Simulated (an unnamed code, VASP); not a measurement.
**RbNO3 in two plane-wave programs**

Wanted: the spread between two codes on one cell, functional and k mesh. The cell is taken from a series of runs on this material, whose earlier steps may have relaxed, scaled, displaced or heated it; both programs get it as it stands.

Calculated with the unnamed code; plane waves, with VASP 6.6.1 beside it; PBEsol.

**1. Set-up**

Symmetry: R32, No. 155, trigonal system. Conventional cell: a = 5.738 Å, b = 5.738 Å, c = 10.370 Å, α = 90.00°, β = 90.00°, γ = 120.00°. Nearest to Rb lie 6 O at 2.89 Å. Nearest to N lie 3 O at 1.26 Å. O has 1 N at 1.26 Å and 2 Rb at 2.89 Å nearest. Farther neighbours and most contacts between anions are not listed.

**2. The unnamed code: relaxation of cell and atoms, PBEsol**

Unnamed-code runs on norm-conserving files, of PseudoDojo where its log says so.

The relaxed volume is the usual yardstick between codes: in a stiff, nearly cubic crystal its relative difference is about their pressure difference at one cell divided by the bulk modulus.

input.yaml

```yaml
crystal:
  lattice:
    - [2.8688789898, 1.656348057, 3.4567448257]
    - [-2.8688789898, 1.656348057, 3.4567448257]
    - [0.0, -3.3126961141, 3.4567448257]
  atoms:
    - { symbol: Rb, position: [0.5, 0.5, 0.5] }
    - { symbol: "N", position: [0.0, 0.0, 0.0] }
    - { symbol: O, position: [0.0, 0.7807708573, 0.2192291427] }
    - { symbol: O, position: [0.2192291427, 0.0, 0.7807708573] }
    - { symbol: O, position: [0.7807708573, 0.2192291427, 0.0] }
kpoints:
  mp_grid: { grid: [6, 6, 6] }
hamiltonian:
  xc: pbesol
  pseudopotentials: { kind: nc }
scf:
  occupations: { method: fixed }
output:
  forces: true
  stress: true
  eigenvalues: true
relax:
  adjacent_minimum: "off"
  f_tol: 0.001
  max_steps: 60
  cell: { stress_tol: 0.01 }
```

On the command line:

```
dft run input.yaml --threads 4 --pin off --max-ram 7168MiB --backend cpu --events-out ev --progress --plain --runs-dir out
```

Numbers of over 12 decimals in the logs are rounded to 6 here.

Output:

```text
Engine: dft, aarch64-unknown-linux-gnu
Pseudopotentials: kind: nc
Pseudopotential: Rb, nc, valence charge 9, recommended cutoff 625.861884 eV (normal), Rb.nc.paw (PseudoDojo's, or run here from an input of PseudoDojo's: the run reads no file of this project's for it)
Pseudopotential: N, nc, valence charge 5, recommended cutoff 1142.878222 eV (normal), N.nc.paw (PseudoDojo's, or run here from an input of PseudoDojo's: the run reads no file of this project's for it)
Pseudopotential: O, nc, valence charge 6, recommended cutoff 1142.878222 eV (normal), O.nc.paw (PseudoDojo's, or run here from an input of PseudoDojo's: the run reads no file of this project's for it)
Functional definition: PBEsol
  exchange = pbesol_x
  correlation = pbesol_c
Crystal: 5 atoms, lattice volume = 98.556 Å³
Basis set: ecut = 1142.878222 eV, 8647 PW (Γ), exchange–correlation on 108×108×108 points (8 copies of the dense FFT grid, shifted against one another)
Bands: 21, of which v1, the nominal top of the filled ones, is band 16 counted from 1 (15 counted from 0)
Symmetry: 6 space group operations
Space group: R32 (ITA 155), of the structure as read, at distance tolerance 4.6e-5 Å
k-points: 32 of 216 (time reversal used)
Non-local potential: Rb, projectors of the file, l = 0: 2, l = 1: 2, l = 2: 2
Non-local potential: N, projectors of the file, l = 0: 2, l = 1: 2
Non-local potential: O, projectors of the file, l = 0: 2, l = 1: 2, l = 2: 1
Initial density: superposition of atomic densities (chi_scale 0.1, normalization cell, long waves kept (reshape's long-wave potential 0.00 eV rms))
Initial wavefunctions: pseudopotential atomic-orbital guess
Functional: x = pbesol(κ = 0.804, μ = 0.123457), c = pbesol(β = 0.046)
SCF iter   1: F=—  HF=-2365.846768 eV  |F-HF|=—  |Δ(HF+E_count)|=         —  Δρ=9.70e-2  dr2=1.23e1  ethr=3.10e-3  ⟨swp⟩=5.7  Hψ=3304  notcnv=0  defer=84
preconditioner: auto → Resta (q_TF=auto, 2.262 Å⁻¹)  ε∞=3.0  [insulator: Δε(μ)=3.901 eV  Ē_g=14.007 eV  n_scr=20 (ndim 8)  ℏωp=19.8 eV  f_vac=0.121  ε∞_Penn≈3.0]
SCF iter   2: F=—  HF=-2362.146265 eV  |F-HF|=—  |Δ(HF+E_count)|=    3.70e0  Δρ=4.70e-2  dr2=1.57e0  ethr=3.10e-3  ⟨swp⟩=4.7  Hψ=1996  notcnv=0  defer=86
SCF iter   3: F=—  HF=-2361.604430 eV  |F-HF|=—  |Δ(HF+E_count)|=   5.42e-1  Δρ=1.89e-2  dr2=3.92e-1  ethr=3.10e-3  ⟨swp⟩=3.6  Hψ=1558  notcnv=0  defer=89
SCF iter   4: F=—  HF=-2361.462618 eV  |F-HF|=—  |Δ(HF+E_count)|=   1.42e-1  Δρ=4.94e-3  dr2=3.47e-2  ethr=1.23e-3  ⟨swp⟩=3.0  Hψ=1113  notcnv=0  defer=93
SCF iter   5: F=—  HF=-2361.465369 eV  |F-HF|=—  |Δ(HF+E_count)|=   2.75e-3  Δρ=1.87e-3  dr2=3.55e-3  ethr=1.08e-4  ⟨swp⟩=2.7  Hψ=1403  notcnv=0  defer=96
SCF iter   6: F=—  HF=-2361.468453 eV  |F-HF|=—  |Δ(HF+E_count)|=   3.08e-3  Δρ=3.85e-4  dr2=1.44e-4  ethr=1.11e-5  ⟨swp⟩=3.5  Hψ=1260  notcnv=0  defer=96
SCF iter   7: F=—  HF=-2361.468877 eV  |F-HF|=—  |Δ(HF+E_count)|=   4.24e-4  Δρ=7.44e-5  dr2=5.73e-6  ethr=4.50e-7  ⟨swp⟩=3.2  Hψ=1135  notcnv=0  defer=96
SCF iter   8: F=—  HF=-2361.468726 eV  |F-HF|=—  |Δ(HF+E_count)|=   1.50e-4  Δρ=1.63e-5  dr2=2.08e-7  ethr=1.79e-8  ⟨swp⟩=2.0  Hψ=1244  notcnv=0  defer=96
SCF iter   9: F=-2361.468727 eV  HF=-2361.468727 eV  |F-HF|=2.04e-8  |Δ(HF+E_count)|=   8.97e-7  Δρ=3.90e-6  dr2=9.93e-9  ethr=3.13e-10  ⟨swp⟩=17.7  Hψ=6086  notcnv=0
SCF 1 converged in 9 iterations: F = -2361.468727 eV  dr2 = 9.93e-9
relax step   1: F+E_penalty+E_count = -2361.46872714 eV  Δ(F+E_penalty+E_count) = +0.000e0 eV  max|allowed force component| = 4.892e-4 eV/Å  Δτ_max = 0.0000 Å  P = +0.007 GPa  Ω = 98.556 Å³  (9 SCF iters, dr2 threshold 1.00e-7 eV, accepted)
[...]
relax step   2: F+E_penalty+E_count = -2361.46872612 eV  Δ(F+E_penalty+E_count) = +1.020e-6 eV  max|allowed force component| = 4.788e-4 eV/Å  Δτ_max = 0.0001 Å  P = +0.002 GPa  Ω = 98.607 Å³  energy of the carried Pulay correction = -8.385e-6 eV  (5 SCF iters, dr2 threshold 1.43e-9 eV, accepted)
[...]
relax step   3: F+E_penalty+E_count = -2361.46872554 eV  Δ(F+E_penalty+E_count) = +5.838e-7 eV  max|allowed force component| = 7.835e-4 eV/Å  Δτ_max = 0.0006 Å  P = -0.003 GPa  Ω = 98.675 Å³  energy of the carried Pulay correction = -1.954e-5 eV  (6 SCF iters, dr2 threshold 5.33e-10 eV, accepted)
[...]
relax step   4: F+E_penalty+E_count = -2361.46872802 eV  Δ(F+E_penalty+E_count) = -2.485e-6 eV  max|allowed force component| = 1.689e-4 eV/Å  Δτ_max = 0.0003 Å  P = -0.001 GPa  Ω = 98.666 Å³  energy of the carried Pulay correction = -1.806e-5 eV  (7 SCF iters, accepted)
[...]
relax step   5: F+E_penalty+E_count = -2361.46874787 eV  Δ(F+E_penalty+E_count) = -1.985e-5 eV  max|allowed force component| = 1.626e-4 eV/Å  Δτ_max = 0.0000 Å  P = -0.001 GPa  Ω = 98.666 Å³  stress off target by 1.73e-3 GPa  SCF on the basis re-selected at this cell (its energy is not comparable with the rows above)  (6 SCF iters)
basis re-selected at this cell: Δ(F+E_penalty+E_count) = -1.985e-5 eV, ΔP = +0.001 GPa vs the last step (what re-selecting the basis moved, of the pressure what is left beyond the Pulay correction that the steps carried, after the strain that the cell walked since its last selection, with what the two solves' SCF thresholds leave and, on support functions, any second-order correction that the steps lacked; it is no m [...]
SCF converged after 6 iterations
Free energy (F): -2361.468748 eV
Harris-Foulkes:  -2361.468748 eV  (|F-HF|=9.09e-13)
Internal energy: -2361.468748 eV  (E = F + TS)
E sigma→0 (E₀):  -2361.468748 eV
Fermi energy:    1.201104 eV
--- Per-component energies (eV) ---
  E_band       = -271.016027
  E_kinetic    = 1283.764159
  E_local      = -2497.994162  (includes V_loc(G=0)·N_el)
  E_nonlocal   = -265.432677
  E_hartree    = 909.192966
  E_xc         = -606.948271
  E_vxc        = -609.739270  (∫ρ·V_xc dr)
  E_ewald      = -1184.050763
  E_smearing   = -0.000000  (= −TS)
  E_closure    = 0.000000  (closes the sum)
  Σ components = -2361.468748   (vs F -2361.468748, Δ=0.00e0)
--- Forces (eV/Å), atoms counted from 1 ---
  atom   1  Rb     0.00000000    -0.00000000     0.00000000
  atom   2  N     -0.00000000     0.00000000    -0.00000000
  atom   3  O      0.00008132    -0.00014086    -0.00000000
  atom   4  O      0.00008132     0.00014086     0.00000000
  atom   5  O     -0.00016265    -0.00000000     0.00000000
  max |Σ_I F_I| component: 5.70e-17 eV/Å
--- Stress (GPa, compression-positive) ---
       -0.001730       0.000000      -0.000000
        0.000000      -0.001730      -0.000000
       -0.000000      -0.000000       0.000929
  P = ⅓ Tr σ = -0.0008 GPa (-0.008 kbar)
--- Band table (eV; the first three rows and the last of 32) ---
  k-point 0: bands = [... 12 lower, -0.7282, -0.6414, -0.6414, 1.1763, 4.9344, 5.9220, 9.1753, 9.1753, ... 1 higher]
  k-point 1: bands = [... 12 lower, -0.7418, -0.6553, -0.5719, 1.1541, 4.8643, 6.2742, 9.0577, 9.1441, ... 1 higher]
  k-point 2: bands = [... 12 lower, -0.7940, -0.6208, -0.4739, 1.1051, 4.7619, 7.1270, 8.7699, 8.9849, ... 1 higher]
  k-point 31: bands = [... 12 lower, -0.8165, -0.3767, -0.3767, 0.9988, 4.2538, 8.6448, 9.4120, 10.0196, ... 1 higher]
--- Relaxed structure (4 steps of the walk, 4 accepted, 1 SCFs on fresh bases) ---
  F+E_penalty+E_count = -2361.46874787 eV   max|allowed force component| = 1.626e-4 eV/Å   (the final SCF, on the basis selected at the relaxed cell)
  cell:  # Å, volume = 98.6663 Å³
    - [2.866736, 1.655111, 3.465797]
    - [-2.866736, 1.655111, 3.465797]
    - [1.4783101171481438e-19, -3.310221, 3.465797]
  atoms:
    - { symbol: Rb, position: [0.500000, 0.500000, 0.5] }
    - { symbol: N, position: [0, 0, 0] }
    - { symbol: O, position: [-1.1102230246251565e-16, 0.780605, 0.219395] }
    - { symbol: O, position: [0.219395, 0.0, 0.780605] }
    - { symbol: O, position: [0.780605, 0.219395, 5.551115123125783e-17] }
```

Elapsed: 72 s, on 4 threads of Arm Neoverse N1, shared host.

Reading the cycles: dr2 is the Hartree energy of the density residual (eV), the measure of convergence; HF is the Harris–Foulkes estimate of the energy, which meets the free energy F at convergence.

**3. VASP: relaxation of cell and atoms, PBEsol**

The same cell, functional and mesh now go to VASP, with its own data sets.

Lines of VASP's logs that name or quote its potential files are left out.

INCAR

```
SYSTEM = RbNO3
PREC     = Accurate       ! precision mode
ENCUT    = 600            ! plane-wave cutoff, eV
EDIFF    = 1E-6           ! SCF threshold, eV
ISMEAR   = 0              ! smearing method
SIGMA    = 0.01           ! smearing width, eV
LREAL    = .False.        ! projectors in reciprocal space
LASPH    = .True.         ! aspherical terms in the spheres
NELM     = 60             ! most SCF steps
ALGO     = Normal         ! electronic algorithm
ISIF     = 3              ! what is computed and relaxed
LWAVE    = .False.        ! write WAVECAR
LCHARG   = .False.        ! write CHGCAR
GGA      = PS             ! functional
IBRION   = 2              ! ionic algorithm
NSW      = 80             ! ionic steps
EDIFFG   = -0.001         ! ionic threshold
```

POSCAR

```
RbNO3
1.0
    2.8688789898      1.6563480570      3.4567448257
   -2.8688789898      1.6563480570      3.4567448257
    0.0000000000     -3.3126961141      3.4567448257
Rb N O
1 1 3
Direct
    0.5000000000      0.5000000000      0.5000000000
    0.0000000000      0.0000000000      0.0000000000
    0.0000000000      0.7807708573      0.2192291427
    0.2192291427      0.0000000000      0.7807708573
    0.7807708573      0.2192291427      0.0000000000
```

KPOINTS

```
regular mesh
0
Gamma
  6 6 6
  0 0 0
```

PAW data sets: Rb_sv, N and O (PBE family, release 64).

On the command line:

```
mpirun -np 1 vasp_std > vasp.out
```

Output:

```text
[banner, memory and clock lines left out]
POSCAR found type information on POSCAR RbN O
 POSCAR found :  3 types and       5 ions
|                                                                             |
|                                                                             |
|     You enforced a specific xc type in the INCAR file but a different       |
|     [... a line on the potential file left out ...]
|     I HOPE YOU KNOW WHAT YOU ARE DOING!                                     |
|                                                                             |

 LDA part: xc-table for (Slater+PW92), standard interpolation
 POSCAR, INCAR and KPOINTS ok, starting setup
 FFT: planning ... GRIDC
 FFT: planning ... GRID_SOFT
 FFT: planning ... GRID
 WAVECAR not read
 entering main loop
N       E                     dE             d eps       ncg     rms          rms(c)
DAV:   1     0.240125677483E+03    0.24013E+03   -0.17165E+04  1280   0.161E+03
DAV:   2    -0.165070704908E+02   -0.25663E+03   -0.24856E+03  1912   0.326E+02
DAV:   3    -0.328758553011E+02   -0.16369E+02   -0.16290E+02  1716   0.931E+01
DAV:   4    -0.333807994819E+02   -0.50494E+00   -0.50421E+00  1992   0.119E+01
DAV:   5    -0.333889802572E+02   -0.81808E-02   -0.81800E-02  1596   0.141E+00    0.123E+01
DAV:   6    -0.305705561079E+02    0.28184E+01   -0.12790E+01  1424   0.281E+01    0.534E+00
DAV:   7    -0.305000133966E+02    0.70543E-01   -0.11359E+00  1492   0.879E+00    0.316E+00
DAV:   8    -0.304887553985E+02    0.11258E-01   -0.35135E-01  1460   0.428E+00    0.959E-01
DAV:   9    -0.304842252075E+02    0.45302E-02   -0.71979E-02  1496   0.228E+00    0.353E-01
DAV:  10    -0.304875780204E+02   -0.33528E-02   -0.10414E-02  1352   0.932E-01    0.740E-02
DAV:  11    -0.304882864796E+02   -0.70846E-03   -0.73703E-04  1576   0.205E-01    0.369E-02
DAV:  12    -0.304886232713E+02   -0.33679E-03   -0.22451E-04  1352   0.117E-01    0.106E-02
DAV:  13    -0.304886469131E+02   -0.23642E-04   -0.17271E-05  1616   0.321E-02    0.520E-03
DAV:  14    -0.304886494984E+02   -0.25852E-05   -0.28262E-06  1180   0.149E-02    0.132E-03
DAV:  15    -0.304886497203E+02   -0.22194E-06   -0.27462E-07  1016   0.578E-03
   1 F= -.30488650E+02 E0= -.30488650E+02  d E =-.304886E+02
[... from here on, the cycles between the ionic steps are left out ...]
   2 F= -.30457091E+02 E0= -.30457091E+02  d E =0.315592E-01
   3 F= -.30491119E+02 E0= -.30491119E+02  d E =-.246890E-02
   4 F= -.30491119E+02 E0= -.30491119E+02  d E =-.246938E-02
   5 F= -.30491394E+02 E0= -.30491394E+02  d E =-.275102E-03
   6 F= -.30491865E+02 E0= -.30491865E+02  d E =-.745423E-03
   7 F= -.30491896E+02 E0= -.30491896E+02  d E =-.776635E-03
   8 F= -.30491895E+02 E0= -.30491895E+02  d E =-.776108E-03
   9 F= -.30491892E+02 E0= -.30491892E+02  d E =0.314359E-05
       N       E                     dE             d eps       ncg     rms          rms(c)
DAV:   1    -0.304918952124E+02   -0.29546E-05   -0.40188E-04  1512   0.163E-01    0.638E-03
DAV:   2    -0.304918959302E+02   -0.71782E-06   -0.11397E-05  1460   0.272E-02    0.388E-03
DAV:   3    -0.304918956794E+02    0.25076E-06   -0.31917E-07   824   0.557E-03
  10 F= -.30491896E+02 E0= -.30491896E+02  d E =-.467531E-06
[... lines that VASP prints between these steps are left out, but for these:]
 ZBRENT: interpolating
 ZBRENT: accuracy reached
 ZBRENT: can't locate minimum, use default step
 ZBRENT: extrapolating
 ZBRENT: extrapolating
 ZBRENT: bracketing found
 ZBRENT: accuracy reached
 reached required accuracy - stopping structural energy minimisation
```

[end of part 1 of 2]

[Lines on the potential files, build, host, timing and source positions are cut from VASP's logs without a mark.]

[Logs are printed without paths, hosts, clocks, repeated set-up lines and the standing remarks that a program may print on its own settings, such as how far it seeks lower states.]

[Hosts, paths, dates, database ids (printed as entryN), source tags and the programs' standing remarks are cut or masked in the printed files.]

[VASP runs that did not converge can be left out without a line of their own.]
